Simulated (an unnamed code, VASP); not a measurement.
# Cross-check of SiNi2O4 between VASP and the unnamed code, part 2 of 2

Aim: how closely do two programs agree when they are given the same cell, functional and k mesh? The two relaxations start from unlike cells of this crystal (the structure described is the unnamed code's start), so only their ends are compared.

VASP 6.6.1 and the unnamed code.

So far: The structure; the unnamed code: relaxation of cell and atoms, PBEsol, DFT+U.

## (3) VASP: relaxation of cell and atoms, PBEsol, DFT+U

Level of this step: PBEsol, DFT+U (Ni d 6.2 eV), spin-polarised from a ferromagnetic start; plane waves and PAW (Si, Ni, O) (VASP).

Its own start cell and the same functional, mesh and smearing now go to VASP, with its own data sets.

Lines of VASP's logs that name or quote its potential files are left out.

File INCAR:

```
SYSTEM = SiNi2O4
PREC = Accurate
ENCUT = 600
EDIFF = 1E-07
NELM = 200
ISMEAR = 0
SIGMA = 0.02
LREAL = .FALSE.
ALGO = Normal
GGA = PS
NBANDS = 74
ISPIN = 2
MAGMOM = 0.01 0.01 1.69 1.69 1.69 1.69 0.1 0.1 0.1 0.1 0.1 0.1 0.1 0.1
LDAU = .TRUE.
LDAUTYPE = 2
LDAUL = -1 2 -1
LDAUU = 0 6.2 0
LDAUJ = 0 0 0
LDAUPRINT = 1
LASPH = .TRUE.
LMAXMIX = 4
LORBIT = 11
LWAVE = .FALSE.
LCHARG = .FALSE.
ISIF = 3
IBRION = 2
NSW = 80
EDIFFG = -0.005
GGA_COMPAT = .FALSE.
NELMIN = 4
KPAR = 4
```

File POSCAR:

```
SiNi2O4
1.0
    0.0000000000      3.9825760826      3.9825760826
    3.9825760826      0.0000000000      3.9825760826
    3.9825760826      3.9825760826      0.0000000000
Si Ni O
2 4 8
Direct
    0.0000000000      0.0000000000      0.0000000000
    0.2500000000      0.2500000000      0.2500000000
    0.6250000000      0.6250000000      0.6250000000
    0.1250000000      0.6250000000      0.6250000000
    0.6250000000      0.6250000000      0.1250000000
    0.6250000000      0.1250000000      0.6250000000
    0.3706314729      0.3706314729      0.3706314729
    0.3618944188      0.8793685271      0.8793685271
    0.3706314729      0.3706314729      0.8881055812
    0.8793685271      0.3618944188      0.8793685271
    0.8881055812      0.3706314729      0.3706314729
    0.8793685271      0.8793685271      0.8793685271
    0.3706314729      0.8881055812      0.3706314729
    0.8793685271      0.8793685271      0.3618944188
```

File KPOINTS:

```
Automatic mesh
0
Gamma
4 4 4
0 0 0
```

PAW data sets: Si, Ni and O (PBE family, release 64).

The run is started by

```
> mpirun -np 4 vasp_std
```

Numbers of over 12 decimals in the logs are rounded to 6 here.

The log of the run:

```text
[banner, memory and clock lines left out]
running    4 mpi-ranks, on    1 nodes
 distrk:  each k-point on    1 cores,    4 groups
 distr:  one band on    1 cores,    1 groups

 POSCAR found type information on POSCAR SiNiO
 POSCAR found :  3 types and      14 ions
|                                                                             |
|               ----> ADVICE to this user running VASP <----                  |
|                                                                             |
|     You enforced a specific xc type in the INCAR file but a different       |
|     [... a line on the potential file left out ...]
|     I HOPE YOU KNOW WHAT YOU ARE DOING!                                     |
|                                                                             |

 LDA part: xc-table for (Slater+PW92), standard interpolation
 POSCAR, INCAR and KPOINTS ok, starting setup
 FFT: planning ... GRIDC
 FFT: planning ... GRID_SOFT
 FFT: planning ... GRID
 WAVECAR not read
 entering main loop
       N       E                     dE             d eps       ncg     rms          rms(c)
DAV:   1     0.117547511023E+04    0.11755E+04   -0.46094E+04  2368   0.176E+03
DAV:   2     0.106441906405E+03   -0.10690E+04   -0.95024E+03  2384   0.468E+02
DAV:   3    -0.863196997419E+02   -0.19276E+03   -0.17971E+03  2596   0.195E+02
DAV:   4    -0.971217238709E+02   -0.10802E+02   -0.10655E+02  2798   0.495E+01
DAV:   5    -0.972738957193E+02   -0.15217E+00   -0.15197E+00  2742   0.601E+00    0.405E+01
DAV:   6    -0.901691980147E+02    0.71047E+01   -0.58511E+01  3470   0.861E+01    0.410E+01
DAV:   7    -0.933330862946E+02   -0.31639E+01   -0.14579E+01  3002   0.370E+01    0.204E+01
DAV:   8    -0.936925588598E+02   -0.35947E+00   -0.25325E+00  3298   0.177E+01    0.145E+01
DAV:   9    -0.939585385025E+02   -0.26598E+00   -0.46573E-01  3162   0.101E+01    0.359E+00
DAV:  10    -0.939639133953E+02   -0.53749E-02   -0.17879E-01  3688   0.519E+00    0.776E-01
DAV:  11    -0.939736823026E+02   -0.97689E-02   -0.10068E-01  2712   0.185E+00    0.380E-01
DAV:  12    -0.939749870275E+02   -0.13047E-02   -0.21488E-03  3424   0.491E-01    0.180E-01
DAV:  13    -0.939754654495E+02   -0.47842E-03   -0.82041E-04  3472   0.226E-01    0.656E-02
DAV:  14    -0.939755704157E+02   -0.10497E-03   -0.26657E-04  3090   0.103E-01    0.373E-02
DAV:  15    -0.939756148185E+02   -0.44403E-04   -0.42709E-05  3556   0.707E-02    0.235E-02
DAV:  16    -0.939756415373E+02   -0.26719E-04   -0.44685E-05  3320   0.644E-02    0.127E-02
DAV:  17    -0.939756465407E+02   -0.50034E-05   -0.17072E-05  3190   0.282E-02    0.609E-03
DAV:  18    -0.939756475415E+02   -0.10008E-05   -0.25843E-06  2890   0.128E-02    0.317E-03
DAV:  19    -0.939756477052E+02   -0.16367E-06   -0.61869E-07  2490   0.550E-03    0.158E-03
DAV:  20    -0.939756478050E+02   -0.99759E-07   -0.11200E-07  1656   0.215E-03
   1 F= -.93975648E+02 E0= -.93975648E+02  d E =-.939756E+02  mag=     8.0000
 curvature:   0.00 expect dE= 0.000E+00 dE for cont linesearch  0.000E+00
 trial: gam= 0.00000 g(F)=  0.353E-05 g(S)=  0.701E-04 ort = 0.000E+00 (trialstep = 0.100E+01)
 search vector abs. value=  0.737E-04
 bond charge predicted
       N       E                     dE             d eps       ncg     rms          rms(c)
DAV:   1    -0.939761307021E+02   -0.48300E-03   -0.96577E-03  2826   0.813E-01    0.170E-01
DAV:   2    -0.939756988421E+02    0.43186E-03   -0.14914E-03  2878   0.449E-01    0.122E-01
DAV:   3    -0.939756703196E+02    0.28522E-04   -0.10477E-04  3020   0.849E-02    0.667E-02
DAV:   4    -0.939756638157E+02    0.65040E-05   -0.18494E-05  2830   0.338E-02    0.333E-02
DAV:   5    -0.939756593524E+02    0.44633E-05   -0.32758E-06  3654   0.167E-02    0.113E-02
DAV:   6    -0.939756589032E+02    0.44926E-06   -0.25103E-06  2794   0.145E-02    0.306E-03
DAV:   7    -0.939756588893E+02    0.13897E-07   -0.23996E-07  2022   0.325E-03
   2 F= -.93975659E+02 E0= -.93975659E+02  d E =-.110843E-04  mag=     8.0000
 trial-energy change:   -0.000011  1 .order   -0.000012   -0.000074    0.000049
 step:   0.5855(harm=  0.6015)  dis= 0.00005  next Energy=   -93.975669 (dE=-0.213E-04)
 reached required accuracy - stopping structural energy minimisation
```

Hardware: 4 MPI ranks of AMD EPYC 9R45 (Zen 5), shared host.

Parts of OUTCAR (step 3):

```text
ion  position               nearest neighbor table
   1  0.000  0.000  0.000-  12 1.66  10 1.66   8 1.66  14 1.66
   2  0.250  0.250  0.250-   7 1.66   9 1.66  11 1.66  13 1.66
   3  0.625  0.625  0.625-   9 2.03  14 2.03  10 2.03  11 2.03  13 2.03   8 2.03   4 2.82   5 2.82
                             6 2.82   5 2.82   6 2.82   4 2.82
   4  0.125  0.625  0.625-   9 2.03  10 2.03  13 2.03  14 2.03   7 2.03  12 2.03   3 2.82   5 2.82
                             6 2.82   3 2.82   5 2.82   6 2.82
   5  0.625  0.625  0.125-   8 2.03  10 2.03  11 2.03  13 2.03  12 2.03   7 2.03   3 2.82   3 2.82
                             4 2.82   6 2.82   6 2.82   4 2.82
   6  0.625  0.125  0.625-   8 2.03   9 2.03  11 2.03  14 2.03  12 2.03   7 2.03   3 2.82   5 2.82
                             3 2.82   4 2.82   5 2.82   4 2.82
   7  0.371  0.371  0.371-   2 1.66   4 2.03   5 2.03   6 2.03
   8  0.362  0.879  0.879-   1 1.66   5 2.03   6 2.03   3 2.03
   9  0.371  0.371  0.888-   2 1.66   4 2.03   6 2.03   3 2.03
  10  0.879  0.362  0.879-   1 1.66   4 2.03   5 2.03   3 2.03
  11  0.888  0.371  0.371-   2 1.66   5 2.03   6 2.03   3 2.03
  12  0.879  0.879  0.879-   1 1.66   4 2.03   5 2.03   6 2.03
  13  0.371  0.888  0.371-   2 1.66   4 2.03   5 2.03   3 2.03
  14  0.879  0.879  0.362-   1 1.66   4 2.03   6 2.03   3 2.03

  LATTYP: Found a face centered cubic cell.
 ALAT       =     7.9651521652

 Subroutine GETGRP returns: Found 48 space group operations
 (whereof 24 operations were pure point group operations)

The static configuration has the point symmetry T_d .
 The point group associated with its full space group is O_h .

 Found      8 irreducible k-points:

   k-points           NKPTS =      8   k-points in BZ     NKDIM =      8   number of bands    NBANDS=     74

   dimension x,y,z NGX =    48 NGY =   48 NGZ =   48
   dimension x,y,z NGXF=    96 NGYF=   96 NGZF=   96

   ENCUT  =  600.0 eV  44.10 Ry    6.64 a.u.  11.25 11.25 11.25*2*pi/ulx,y,z

   NELECT =      96.0000    total number of electrons

 k-points in reciprocal lattice and weights: Automatic mesh
   0.00000000  0.00000000  0.00000000       0.016
   0.25000000  0.00000000  0.00000000       0.125
   0.50000000  0.00000000  0.00000000       0.062
   0.25000000  0.25000000  0.00000000       0.094
   0.50000000  0.25000000  0.00000000       0.375
  -0.25000000  0.25000000  0.00000000       0.188
   0.50000000  0.50000000  0.00000000       0.047
  -0.25000000  0.50000000  0.25000000       0.094

atom =   3  type =  2  l = 2

 onsite density matrix

spin component  1

  0.9835 -0.0017  0.0026 -0.0017 -0.0000
 -0.0017  0.9835 -0.0013 -0.0017  0.0023
  0.0026 -0.0013  1.0523 -0.0013 -0.0000
 -0.0017 -0.0017 -0.0013  0.9835 -0.0023
 -0.0000  0.0023 -0.0000 -0.0023  1.0523

spin component  2

  0.9794 -0.0008 -0.0414 -0.0008  0.0000
 -0.0008  0.9794  0.0207 -0.0008 -0.0358
 -0.0414  0.0207  0.1697  0.0207 -0.0000
 -0.0008 -0.0008  0.0207  0.9794  0.0358
  0.0000 -0.0358 -0.0000  0.0358  0.1697

 occupancies and eigenvectors

  o =  0.1666  v =  0.0000  0.0000  0.0000  0.0000  0.0000  0.0002  0.0438  0.0041 -0.0440  0.9981      0.0000  0.0000  0.0000  0.0000  0.0000  0.0000  0.0000  0.0000  0.0000  0.0000
  o =  0.1666  v =  0.0000  0.0000  0.0000  0.0000  0.0000 -0.0507  0.0255 -0.9981  0.0252  0.0041      0.0000  0.0000  0.0000  0.0000  0.0000  0.0000  0.0000  0.0000  0.0000  0.0000
  o =  0.9778  v =  0.0000  0.0000  0.0000  0.0000  0.0000 -0.5774 -0.5774  0.0000 -0.5774 -0.0000      0.0000  0.0000  0.0000  0.0000  0.0000  0.0000  0.0000  0.0000  0.0000  0.0000
  o =  0.9801  v =  0.5774  0.5774 -0.0000  0.5774 -0.0000  0.0000  0.0000  0.0000  0.0000  0.0000      0.0000  0.0000  0.0000  0.0000  0.0000  0.0000  0.0000  0.0000  0.0000  0.0000
  o =  0.9834  v =  0.0000  0.0000  0.0000  0.0000  0.0000 -0.0668 -0.6699  0.0051  0.7368  0.0619      0.0000  0.0000  0.0000  0.0000  0.0000  0.0000  0.0000  0.0000  0.0000  0.0000
  o =  0.9834  v =  0.0000  0.0000  0.0000  0.0000  0.0000 -0.8122  0.4640  0.0619  0.3482 -0.0051      0.0000  0.0000  0.0000  0.0000  0.0000  0.0000  0.0000  0.0000  0.0000  0.0000
  o =  0.9850  v =  0.8141 -0.4490 -0.0472 -0.3652  0.0028  0.0000  0.0000  0.0000  0.0000  0.0000      0.0000  0.0000  0.0000  0.0000  0.0000  0.0000  0.0000  0.0000  0.0000  0.0000
  o =  0.9850  v =  0.0484  0.6809 -0.0028 -0.7293 -0.0472  0.0000  0.0000  0.0000  0.0000  0.0000      0.0000  0.0000  0.0000  0.0000  0.0000  0.0000  0.0000  0.0000  0.0000  0.0000
  o =  1.0525  v = -0.0386  0.0193 -0.9989  0.0193 -0.0000  0.0000  0.0000  0.0000  0.0000  0.0000      0.0000  0.0000  0.0000  0.0000  0.0000  0.0000  0.0000  0.0000  0.0000  0.0000
  o =  1.0525  v =  0.0000  0.0334 -0.0000 -0.0334  0.9989  0.0000  0.0000  0.0000  0.0000  0.0000      0.0000  0.0000  0.0000  0.0000  0.0000  0.0000  0.0000  0.0000  0.0000  0.0000

atom =   4  type =  2  l = 2

 onsite density matrix

spin component  1

  0.9835  0.0017 -0.0026 -0.0017 -0.0000
[...]
o =  1.0525  v =  0.0386 -0.0193 -0.9989  0.0193 -0.0000  0.0000  0.0000  0.0000  0.0000  0.0000      0.0000  0.0000  0.0000  0.0000  0.0000  0.0000  0.0000  0.0000  0.0000  0.0000

 average (electrostatic) potential at core
       1 -82.1487       2 -82.1487       3 -84.2746       4 -84.2746       5 -84.2746
       6 -84.2746       7 -68.0713       8 -68.0713       9 -68.0713      10 -68.0713
      11 -68.0713      12 -68.0713      13 -68.0713      14 -68.0713

 E-fermi :   6.3520

 spin component 1
 k-point     1 :       0.0000    0.0000    0.0000
  band No.  band energies     occupation
    ...
     48       5.6927      1.00000
     49       5.6927      1.00000
     50       6.1708      1.00000
     51       6.1708      1.00000
     52       6.1708      1.00000
     53      10.1149      0.00000
     54      12.2439      0.00000
     55      12.3942      0.00000
     56      12.3942      0.00000
     57      12.3942      0.00000
    ...

 k-point     2 :       0.2500    0.0000    0.0000
  band No.  band energies     occupation
    ...
     48       5.5821      1.00000
     49       5.5821      1.00000
     50       5.8602      1.00000
     51       5.8602      1.00000
     52       5.9678      1.00000
     53      11.0833      0.00000
     54      12.7797      0.00000
     55      13.0473      0.00000
     56      13.0473      0.00000
     57      13.0666      0.00000
    ...

 k-point     3 :       0.5000    0.0000    0.0000
  band No.  band energies     occupation
    ...
     48       5.3565      1.00000
     49       5.3565      1.00000
     50       5.7057      1.00000
     51       5.7532      1.00000
     52       5.7532      1.00000
     53      12.4790      0.00000
     54      12.6604      0.00000
     55      13.8913      0.00000
     56      13.8913      0.00000
     57      14.2838      0.00000
    ...

 k-point     4 :       0.2500    0.2500    0.0000
  band No.  band energies     occupation
    ...
     48       5.1628      1.00000
     49       5.7106      1.00000
     50       5.7106      1.00000
     51       5.7615      1.00000
     52       6.0390      1.00000
     53      11.4238      0.00000
     54      12.8828      0.00000
     55      13.3074      0.00000
     56      13.3612      0.00000
     57      13.3612      0.00000
    ...

 k-point     5 :       0.5000    0.2500    0.0000
  band No.  band energies     occupation
    ...
     48       5.2300      1.00000
     49       5.2353      1.00000
     50       5.3826      1.00000
     51       5.6505      1.00000
     52       5.8418      1.00000
     53      12.7420      0.00000
     54      13.4461      0.00000
     55      13.7944      0.00000
     56      14.1938      0.00000
     57      14.3566      0.00000
    ...

 k-point     6 :      -0.2500    0.2500    0.0000
  band No.  band energies     occupation
    ...
     48       5.4036      1.00000
     49       5.4042      1.00000
     50       5.4989      1.00000
     51       5.6465      1.00000
     52       5.7350      1.00000
     53      12.2295      0.00000
     54      13.3751      0.00000
     55      13.7987      0.00000
     56      13.8179      0.00000
     57      13.8207      0.00000
    ...

  Total       -0.0610866     -0.0610866     -0.0610866     -0.0000000      0.0000000      0.0000000
  in kB       -0.7740414     -0.7740414     -0.7740414     -0.0000000      0.0000000      0.0000000
  external PRESSURE =      -0.7740414 kB  Pullay stress =       0.0000000 kB

  energy-cutoff  :      600.00
  volume of cell :      126.44
      direct lattice vectors                 reciprocal lattice vectors
    -0.000000000  3.983706551  3.983706551    -0.125511253  0.125511253  0.125511253
     3.983706551 -0.000000000  3.983706551     0.125511253 -0.125511253  0.125511253
     3.983706551  3.983706551  0.000000000     0.125511253  0.125511253 -0.125511253

 POSITION                                       TOTAL-FORCE (eV/Angst)
 -----------------------------------------------------------------------------------
      3.98371      3.98371      7.96741         0.000000      0.000000      0.000000
      1.99185      1.99185      1.99185         0.000000      0.000000      0.000000
      4.97963      4.97963      4.97963         0.000000      0.000000      0.000000
      4.97963      2.98778      2.98778         0.000000      0.000000      0.000000
      2.98778      2.98778      4.97963         0.000000      0.000000      0.000000
      2.98778      4.97963      2.98778         0.000000      0.000000      0.000000
      2.95289      2.95289      2.95289        -0.001585     -0.001585     -0.001585
      7.00638      4.94474      4.94474         0.001585     -0.001585     -0.001585
      5.01452      5.01452      2.95289         0.001585      0.001585     -0.001585
      4.94474      7.00638      4.94474        -0.001585      0.001585     -0.001585
      2.95289      5.01452      5.01452        -0.001585      0.001585      0.001585
      7.00638      7.00638      7.00638         0.001585      0.001585      0.001585
      5.01452      2.95289      5.01452         0.001585     -0.001585      0.001585
      4.94474      4.94474      7.00638        -0.001585     -0.001585      0.001585
 -----------------------------------------------------------------------------------
    total drift:                                0.000000      0.000000      0.000000

  FREE ENERGIE OF THE ION-ELECTRON SYSTEM (eV)
  ---------------------------------------------------
  free  energy   TOTEN  =       -93.9756588893 eV

  energy  without entropy=      -93.9756588893  energy(sigma->0) =      -93.97565889

 reached required accuracy - stopping structural energy minimisation

 total charge
# of ion       s       p       d       tot
------------------------------------------
    1        0.654   0.951   0.000   1.605
    2        0.654   0.951   0.000   1.605
    3        0.360   0.490   8.300   9.150
    4        0.360   0.490   8.300   9.150
    5        0.360   0.490   8.300   9.150
    6        0.360   0.490   8.300   9.150
    7        1.538   3.574   0.000   5.112
    8        1.538   3.574   0.000   5.112
    9        1.538   3.574   0.000   5.112
   10        1.538   3.574   0.000   5.112
   11        1.538   3.574   0.000   5.112
   12        1.538   3.574   0.000   5.112
   13        1.538   3.574   0.000   5.112
   14        1.538   3.574   0.000   5.112
--------------------------------------------------
tot         15.055  32.450  33.201  80.707

 magnetization (x)
# of ion       s       p       d       tot
------------------------------------------
    1        0.005   0.012   0.000   0.017
    2        0.005   0.012   0.000   0.017
    3        0.003   0.003   1.774   1.781
    4        0.003   0.003   1.774   1.781
    5        0.003   0.003   1.774   1.781
    6        0.003   0.003   1.774   1.781
    7        0.011   0.086   0.000   0.097
    8        0.011   0.086   0.000   0.097
    9        0.011   0.086   0.000   0.097
   10        0.011   0.086   0.000   0.097
   11        0.011   0.086   0.000   0.097
   12        0.011   0.086   0.000   0.097
   13        0.011   0.086   0.000   0.097
   14        0.011   0.086   0.000   0.097
--------------------------------------------------
tot          0.112   0.724   7.096   7.933

[... 6 further parts left out ...]
```

CONTCAR:

```
SiNi2O4
   1.00000000000000
    -0.0000000000000000    3.9837065510844520    3.9837065510844520
     3.9837065510844520   -0.0000000000000000    3.9837065510844520
     3.9837065510844520    3.9837065510844520    0.0000000000000000
  Si              Ni              O
     2     4     8
Direct
     1.0000000000000000    1.0000000000000000    0.0000000000000000
     0.2500000000000000    0.2500000000000000    0.2500000000000000
     0.6250000000000000    0.6250000000000000    0.6250000000000000
     0.1250000000000000    0.6250000000000000    0.6250000000000000
     0.6250000000000000    0.6250000000000000    0.1250000000000000
     0.6250000000000000    0.1250000000000000    0.6250000000000000
     0.3706209022654985    0.3706209022654985    0.3706209022654985
     0.3618627068964901    0.8793790977345015    0.8793790977345015
     0.3706209022654985    0.3706209022654985    0.8881372931035099
     0.8793790977345015    0.3618627068964901    0.8793790977345015
     0.8881372931035099    0.3706209022654985    0.3706209022654985
     0.8793790977345015    0.8793790977345015    0.8793790977345015
     0.3706209022654985    0.8881372931035099    0.3706209022654985
     0.8793790977345015    0.8793790977345015    0.3618627068964901
```

The magnetic state follows from one typed start and may not be the lowest. The run keeps the 48 symmetry operations of its start, so it cannot find a distortion of lower symmetry.

## (4) Comparison

Known differences besides the potentials themselves: VASP starts from the moments at which the unnamed code ended; U acts on the PAW sphere in VASP and on atomic orbitals in the unnamed code, so only states and trends compare; the data sets hold 128 valence electrons in the unnamed code (on its default PAW (the set named soft_2) files) and 96 in VASP; the cutoff is 420 eV in the unnamed code and 600 eV in VASP; the unnamed code makes its cores anew for this functional, VASP keeps those of its PBE data sets; the unnamed code adds a Pulay correction to the stress that steers its cell, VASP none; site moments are counted in spheres of each program's own size. Total energies have different zeros and are not compared.

Both answers:

```
                                         quantity  unnamed   VASP  difference
                                      volume (Å³)  131.20  126.44     +3.76 %
edge a after relaxation, in the typed setting (Å)   5.704   5.634     +1.24 %
                                total moment (μB)    8.00    8.00        0.00
                               moment on Ni4 (μB)    1.69    1.78       -0.09
                               moment on Ni3 (μB)    1.69    1.78       -0.09
                               moment on Ni6 (μB)    1.69    1.78       -0.09
                               moment on Ni5 (μB)    1.69    1.78       -0.09
                                moment on O7 (μB)    0.10    0.10        0.00
                                moment on O8 (μB)    0.10    0.10        0.00
                               moment on O10 (μB)    0.10    0.10        0.00
                                moment on O9 (μB)    0.10    0.10        0.00
```

## (5) What came out

* difference in volume (relaxation of cell and atoms, PBEsol, DFT+U): 3.8 %

In words: The difference in volume is 3.8 % (relaxation of cell and atoms, PBEsol, DFT+U). The data sets hold unlike numbers of valence electrons (128 in the unnamed code and 96 in VASP), so part of the differences may come from the potentials. What causes the difference of the relaxation of cell and atoms, PBEsol, DFT+U pair stays open here. 3 further pairs of this series are not shown here. How closely two codes agree says nothing of how well the functional describes the real material.

[Lines on the potential files, build, host, timing and source positions are cut from VASP's logs without a mark.]

[Logs are printed without paths, hosts, clocks, repeated set-up lines and the standing remarks that a program may print on its own settings, such as how far it seeks lower states.]

[Hosts, paths, dates, database ids (printed as entryN), source tags and the programs' standing remarks are cut or masked in the printed files.]

[VASP runs that did not converge can be left out without a line of their own.]
